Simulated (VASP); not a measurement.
# VASP 6.6.1 run: CsCaBr$_{3}$

INCAR

```
LCHARG = .FALSE.
ISMEAR = 0
GGA = RP
PREC = Accurate
IBRION = -1
NSW = 0
EDIFF = 1E-7
ISIF = 2
ENCUT = 520
LWAVE = .FALSE.
NELM = 120
SIGMA = 0.05
LREAL = .FALSE.
LASPH = .TRUE.
NBANDS = 28
```

KPOINTS

```
KPOINTS created by Atomic Simulation Environment
0
Gamma
4 4 4
0 0 0
```

POSCAR

```
Cs Ca Br
 1.0000000000000000
     6.0296242820000003    0.0000000000000000    0.0000000000000000
     0.0000000000000000    6.0296242820000003    0.0000000000000000
     0.0000000000000000    0.0000000000000000    6.0296242820000003
 Cs  Ca  Br
   1   1   3
Cartesian
  0.0000000000000000  0.0000000000000000  0.0000000000000000
  3.0148121410000002  3.0148121410000002  3.0148121410000002
  3.0148121410000002  0.0000000000000000  3.0148121410000002
  0.0000000000000000  3.0148121410000002  3.0148121410000002
  3.0148121410000002  3.0148121410000002  0.0000000000000000
```

The recommended PBE PAW datasets give the neutral cell 40 valence electrons.

Command

```
mpirun -np 1 vasp_std
```

Problem. How does this run end, and what does it give?

Solution. It converged. Results: gap between bands v and c on the k mesh 4.30 eV; least direct gap on the k mesh 4.54 eV; pressure -0.8 GPa. Band v is the last that the valence electrons fill when counted band by band, and c is the next.

OSZICAR

```
N       E                     dE             d eps       ncg     rms          rms(c)
DAV:   1     0.313317960061E+03    0.31332E+03   -0.16799E+04   568   0.119E+03
DAV:   2     0.118072196674E+02   -0.30151E+03   -0.29582E+03   780   0.259E+02
DAV:   3    -0.159248036851E+02   -0.27732E+02   -0.27656E+02   768   0.752E+01
DAV:   4    -0.169889478429E+02   -0.10641E+01   -0.10613E+01   992   0.124E+01
DAV:   5    -0.170068362776E+02   -0.17888E-01   -0.17887E-01   784   0.103E+00    0.486E+00
DAV:   6    -0.166645455815E+02    0.34229E+00   -0.73314E-01   688   0.303E+00    0.301E+00
DAV:   7    -0.166653954098E+02   -0.84983E-03   -0.45792E-01   784   0.275E+00    0.112E+00
DAV:   8    -0.166890897114E+02   -0.23694E-01   -0.61683E-02   740   0.130E+00    0.178E-01
DAV:   9    -0.166912913960E+02   -0.22017E-02   -0.52074E-03   760   0.370E-01    0.125E-01
DAV:  10    -0.166923450932E+02   -0.10537E-02   -0.24329E-03   660   0.291E-01    0.294E-02
DAV:  11    -0.166923485275E+02   -0.34343E-05   -0.15378E-04   804   0.705E-02    0.138E-02
DAV:  12    -0.166923578287E+02   -0.93011E-05   -0.16800E-05   816   0.220E-02    0.487E-03
DAV:  13    -0.166923596127E+02   -0.17840E-05   -0.40460E-06   780   0.119E-02    0.137E-03
DAV:  14    -0.166923598720E+02   -0.25936E-06   -0.54256E-07   604   0.490E-03    0.592E-04
DAV:  15    -0.166923599328E+02   -0.60782E-07   -0.41218E-08   540   0.143E-03
   1 F= -.16692360E+02 E0= -.16692360E+02  d E =-.278610E-25
```

On sound settings PBE gives a gap of 4.00 eV on its mesh and a pressure of -1.9 GPa for the intended cell.

The VASP run behind this (5 atoms in its input) took 78 s of wall time on one MPI rank of Intel Xeon Platinum 8488C. The host was shared, so the time is rough.
